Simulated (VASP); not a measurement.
# Lattice of TiSb2 across functionals and dispersion corrections, part 3 of 3

Aim: relax TiSb2 at several levels and hold each cell against experiment. The start is a cell from a database of measured crystal structures.

VASP 6.6.1, plane waves and PAW; the level of theory is named at each step.

Still holding for the runs below: The k-mesh is coarse for a metal.

So far. Step 4 (Relaxation with r2SCAN): It ends at 21.71 Å³/atom, +1.0 % from the start, with 0.00 GPa left. The conventional cell has a = 6.712 and c = 5.784 Å. Step 5 (Relaxation with r2SCAN + rVV10): It ends at 21.52 Å³/atom, +0.1 % from the start, with 0.00 GPa left. The conventional cell has a = 6.696 and c = 5.761 Å. Against plain r2SCAN, the dispersion term moves a by -0.2 % and c by -0.4 %.

## 6. Relaxation with optB88-vdW

This step: optB88-vdW; plane waves and PAW (Ti_sv, Sb) (VASP 6.6.1).

optB88-vdW pairs nonlocal correlation with a B88-type exchange refitted to the binding of molecular dimers.

Input file INCAR:

```
SYSTEM = TiSb2
PREC = Accurate
ENCUT = 520
EDIFF = 1E-06
NELM = 100
ISMEAR = -1
SIGMA = 0.05
LREAL = .FALSE.
ALGO = Normal
GGA = BO
AGGAC = 0
LUSE_VDW = .TRUE.
PARAM1 = 0.1833333333
PARAM2 = 0.22
LASPH = .TRUE.
NBANDS = 28
LORBIT = 11
LWAVE = .FALSE.
LCHARG = .FALSE.
KPAR = 4
IBRION = 2
NSW = 60
ISIF = 3
EDIFFG = -0.01
```

Input file POSCAR:

```
TiSb2
1.0
   -3.3300000000      3.3300000000      2.9090000000
    3.3300000000     -3.3300000000      2.9090000000
    3.3300000000      3.3300000000     -2.9090000000
Ti Sb
2 4
Direct
    0.2500000000      0.2500000000      0.0000000000
    0.7500000000      0.7500000000      0.0000000000
    0.6515600000      0.1515600000      0.8031200000
    0.1515600000      0.3484400000      0.5000000000
    0.3484400000      0.8484400000      0.1968800000
    0.8484400000      0.6515600000      0.5000000000
```

Input file KPOINTS:

```
Automatic mesh
0
Gamma
6 6 6
0 0 0
```

Potentials, in the order of the species: Ti_sv and Sb (PBE family, release 64).

Command:

```
> mpirun -np 4 vasp_std
```

Log:

```text
[banner, memory and clock lines left out]
running    4 mpi-ranks, on    1 nodes
[...]
[... a notice as in an earlier step ...]

 [... a notice as in an earlier step ...]

 LDA part: xc-table for (Slater+PW92), standard interpolation
 POSCAR, INCAR and KPOINTS ok, starting setup
[...]
entering main loop
       N       E                     dE             d eps       ncg     rms          rms(c)
DAV:   1     0.456262264993E+03    0.45626E+03   -0.19591E+04  1680   0.152E+03
DAV:   2     0.341962209296E+02   -0.42207E+03   -0.41224E+03  1788   0.427E+02
DAV:   3    -0.174445030571E+02   -0.51641E+02   -0.50715E+02  2768   0.129E+02
DAV:   4    -0.223276854061E+02   -0.48832E+01   -0.48511E+01  2668   0.342E+01
[...]
DAV:  12    -0.204084361290E+02    0.17257E-05   -0.13410E-04  2516   0.661E-02    0.933E-03
DAV:  13    -0.204084338371E+02    0.22919E-05   -0.11531E-05  2204   0.285E-02    0.437E-03
DAV:  14    -0.204084338652E+02   -0.28109E-07   -0.60023E-07  1208   0.486E-03
   1 F= -.20408434E+02 E0= -.20399929E+02  d E =-.204084E+02
[... from here on, the cycles between the ionic steps are left out ...]
   2 F= -.20425098E+02 E0= -.20416114E+02  d E =-.166644E-01
   3 F= -.20443069E+02 E0= -.20434317E+02  d E =-.346352E-01
   4 F= -.20445411E+02 E0= -.20436786E+02  d E =-.234167E-02
   5 F= -.20445963E+02 E0= -.20437419E+02  d E =-.289395E-02
[...]
reached required accuracy - stopping structural energy minimisation
```

Wall time 11 min (4 MPI ranks of AMD EPYC 7R43, shared host); peak memory 2.7 GiB.

Parts of OUTCAR (step 6):

```text
  Total        0.0436279      0.0436279     -0.0310419      0.0000000      0.0000000     -0.0000000
  in kB        0.5280898      0.5280898     -0.3757441      0.0000000      0.0000000     -0.0000000
  external PRESSURE =       0.2268118 kB  Pullay stress =       0.0000000 kB

 POSITION                                       TOTAL-FORCE (eV/Angst)
 -----------------------------------------------------------------------------------
      0.00000      0.00000      1.45383         0.000000     -0.000000     -0.000000
      0.00000      0.00000      4.36149         0.000000      0.000000     -0.000000
      1.03172      4.40523      0.00000        -0.003007     -0.003007     -0.000000
      2.34179      1.03172      0.00000         0.003007     -0.003007     -0.000000
      2.34179     -1.03172      2.90766         0.003007      0.003007      0.000000
      1.03172      2.34179      2.90766        -0.003007      0.003007      0.000000
 -----------------------------------------------------------------------------------
    total drift:                               -0.000000      0.000000      0.000000

  FREE ENERGIE OF THE ION-ELECTRON SYSTEM (eV)
  ---------------------------------------------------
  free  energy   TOTEN  =       -20.4459630381 eV

  energy  without entropy=      -20.4288758967  energy(sigma->0) =      -20.43741947

[... 2 parts as in an earlier step ...]

[... 2 further parts left out ...]
[key lines of the parts left out:]
E-fermi :   9.2627
```

It ends at 22.06 Å³/atom, +2.6 % from the start, with 0.02 GPa left. The conventional cell has a = 6.747 and c = 5.815 Å.

## 7. Relaxation with BLYP + D3(BJ)

This step: BLYP with D3(BJ); plane waves and PAW (Ti_sv, Sb) (VASP 6.6.1).

BLYP comes from molecular chemistry and underbinds dense solids. A dispersion term adds the long-range attraction that semilocal functionals lack. D3 with Becke-Johnson damping keeps a finite attraction at short range.

Input file INCAR:

```
SYSTEM = TiSb2
PREC = Accurate
ENCUT = 520
EDIFF = 1E-06
NELM = 100
ISMEAR = -1
SIGMA = 0.05
LREAL = .FALSE.
ALGO = Normal
GGA = B5
ALDAX = 1
AGGAX = 1
AGGAC = 1
ALDAC = 0
IVDW = 12
VDW_S6 = 1
VDW_S8 = 2.6996
VDW_A1 = 0.4298
VDW_A2 = 4.2359
NBANDS = 28
LASPH = .TRUE.
LORBIT = 11
LWAVE = .FALSE.
LCHARG = .FALSE.
KPAR = 4
IBRION = 2
NSW = 60
ISIF = 3
EDIFFG = -0.01
```

POSCAR is that of step 6.

KPOINTS is that of step 6.

Command:

```
> mpirun -np 4 vasp_std
```

Log:

```text
[banner, memory and clock lines left out]
running    4 mpi-ranks, on    1 nodes
[...]
[... a notice as in an earlier step ...]

 LDA part: xc-table for (Slater(with rela. corr.)+VWN5), standard interpolation
 POSCAR, INCAR and KPOINTS ok, starting setup
[...]
entering main loop
       N       E                     dE             d eps       ncg     rms          rms(c)
DAV:   1     0.449095275497E+03    0.44910E+03   -0.19606E+04  1680   0.152E+03
DAV:   2     0.261655172918E+02   -0.42293E+03   -0.41310E+03  1788   0.427E+02
DAV:   3    -0.252728931152E+02   -0.51438E+02   -0.50492E+02  2764   0.129E+02
DAV:   4    -0.301557837108E+02   -0.48829E+01   -0.48502E+01  2680   0.342E+01
[...]
DAV:  12    -0.283385989729E+02    0.70413E-06   -0.13218E-04  2464   0.652E-02    0.112E-02
DAV:  13    -0.283385965727E+02    0.24002E-05   -0.13401E-05  2208   0.309E-02    0.482E-03
DAV:  14    -0.283385966854E+02   -0.11273E-06   -0.86320E-07  1304   0.541E-03
   1 F= -.36769253E+02 E0= -.36760838E+02  d E =-.367693E+02
[... from here on, the cycles between the ionic steps are left out ...]
   2 F= -.36793717E+02 E0= -.36786309E+02  d E =-.244637E-01
   3 F= -.36805178E+02 E0= -.36797359E+02  d E =-.359252E-01
   4 F= -.36811642E+02 E0= -.36804270E+02  d E =-.646387E-02
   5 F= -.36812117E+02 E0= -.36804854E+02  d E =-.693831E-02
   6 F= -.36812243E+02 E0= -.36805033E+02  d E =-.126433E-03
   7 F= -.36812245E+02 E0= -.36805042E+02  d E =-.128578E-03
   8 F= -.36812270E+02 E0= -.36805129E+02  d E =-.250015E-04
 trial-energy change:   -0.000025  1 .order   -0.000028   -0.000089    0.000033
 step:   0.7409(harm=  0.7409)  dis= 0.00044  next Energy=   -36.812277 (dE=-0.321E-04)
 reached required accuracy - stopping structural energy minimisation
```

Wall time 8.9 min (4 MPI ranks); peak memory 1.2 GiB; 35 min of CPU time.

OUTCAR, selected parts (step 7):

```text
 Edisp (eV)   -8.68571

 Edisp (eV)   -8.69427

  Total       0.01548     0.01548     0.01643     0.00000     0.00000     0.00000
  in kB       0.19819     0.19819     0.21033     0.00000     0.00000     0.00000
  external pressure =        0.20 kB  Pullay stress =        0.00 kB

 POSITION                                       TOTAL-FORCE (eV/Angst)
 -----------------------------------------------------------------------------------
      0.00000      0.00000      1.42064         0.000000     -0.000000     -0.000000
      0.00000      0.00000      4.26193         0.000000     -0.000000     -0.000000
      1.01393      4.33209      0.00000         0.003696      0.003696     -0.000000
      2.30424      1.01393     -0.00000        -0.003696      0.003696     -0.000000
      2.30424     -1.01393      2.84129        -0.003696     -0.003696      0.000000
      1.01393      2.30424      2.84129         0.003696     -0.003696     -0.000000
 -----------------------------------------------------------------------------------
    total drift:                               -0.000000     -0.000000      0.000000

  FREE ENERGIE OF THE ION-ELECTRON SYSTEM (eV)
  ---------------------------------------------------
  free  energy   TOTEN  =       -36.8122701568 eV

  energy  without entropy=      -36.7979877623  energy(sigma->0) =      -36.80512896

[... 2 parts as in an earlier step ...]

[... 2 further parts left out ...]
[key lines of the parts left out:]
E-fermi :  10.6230
```

It ends at 20.86 Å³/atom, -3.0 % from the start, with 0.02 GPa left. The conventional cell has a = 6.636 and c = 5.683 Å.

## 8. The cells as a table

This step: relaxed cells at several levels; plane waves and PAW (VASP 6.6.1).

No new run; the numbers come from the runs before.

Lengths are those of the conventional cell; cost is the wall time of each run, as given at its step, times its ranks, without the set-up around it. Results by level, by row:

```tsv
level	volume (Å³/atom)	change from the start (%)	a (Å)	c (Å)	cost (core minutes)
LDA	20.57	-4.3	6.607	5.656	17.9
PBEsol	20.99	-2.4	6.651	5.693	14.9
r2SCAN	21.71	1	6.712	5.784	48.8
r2SCAN + rVV10	21.52	0.1	6.696	5.761	139
optB88-vdW	22.06	2.6	6.747	5.815	42.8
BLYP + D3(BJ)	20.86	-3	6.636	5.683	35.4
```

## 9. What came out

```
volume, LDA            : 20.57 Å³/atom
volume, PBEsol         : 20.99 Å³/atom
volume, r2SCAN         : 21.71 Å³/atom
volume, r2SCAN + rVV10 : 21.52 Å³/atom
volume, optB88-vdW     : 22.06 Å³/atom
volume, BLYP + D3(BJ)  : 20.86 Å³/atom
```

What this shows: For TiSb2 the levels give volumes between 20.57 Å³/atom (LDA) and 22.06 Å³/atom (optB88-vdW), a spread of 7.2 %, while the cost of the finished runs spans a factor of 9.3. Within 1 % of experiment on every length: r2SCAN and r2SCAN + rVV10. The nearest, r2SCAN + rVV10, took 2.8 times the core time of r2SCAN and lowers the largest miss from 0.94 to 0.70 %. Thermal and zero-point expansion, often some tenths of a per cent in length, bear on this order: with the measured lengths lowered by an assumed 0.4 % the nearest is still r2SCAN + rVV10. The costs hold the number of ionic steps as well as the price of the functional. Adding rVV10 to r2SCAN changes the volume by -0.9 % (a by -0.2 % and c by -0.4 %). Within 0.02 Å all end in space group I4/mcm; the runs can't lower the symmetry of the start. The k-sampling is coarse for a metal, so the Fermi level, pressures and the shape of the cell carry errors. Each is a single relaxation on the plane waves of the start cell, so larger changes of volume carry a basis-set error that was not tested here.

Comparison with the measured values:

| quantity | measured | LDA | PBEsol | r2SCAN | r2SCAN + rVV10 | optB88-vdW | BLYP + D3(BJ) |
| --- | --- | --- | --- | --- | --- | --- | --- |
| lattice constant a (Å) | 6.649 | 6.607 (-0.6 %) | 6.651 (+0.0 %) | 6.712 (+0.9 %) | 6.696 (+0.7 %) | 6.747 (+1.5 %) | 6.636 (-0.2 %) |
| lattice constant c (Å) | 5.7976 | 5.656 (-2.4 %) | 5.693 (-1.8 %) | 5.784 (-0.2 %) | 5.761 (-0.6 %) | 5.815 (+0.3 %) | 5.683 (-2.0 %) |

Measured values from arxiv:2001.07165 (2020).

Verdict: For the lattice constant a, of the levels listed nearest comes PBEsol (+0.0 %, good agreement) and farthest optB88-vdW (+1.5 %, fair agreement). For the lattice constant c, of the levels listed nearest comes r2SCAN (-0.2 %, good agreement) and farthest LDA (-2.4 %, a clear miss). The grades are ours: good and fair within 0.7 and 1.5 % for the lattice constant a and 0.8 and 2 % for the lattice constant c. For lattice constants the calculation has a static lattice, without zero-point motion or thermal expansion (measured at up to 298 K).

[Lines on the potential files, build, host, timing and source positions are cut from VASP's logs without a mark.]

[Logs are printed without paths, hosts, clocks, repeated set-up lines and the standing remarks that a program may print on its own settings, such as how far it seeks lower states.]

[Hosts, paths, dates, database ids (printed as entryN), source tags and the programs' standing remarks are cut or masked in the printed files.]

[A measured line is paired with the nearest computed mode of its activity, which favours agreement.]

[In band tables of VASP the shares of atoms and orbitals are scaled to a sum of 1 inside the atoms' spheres.]
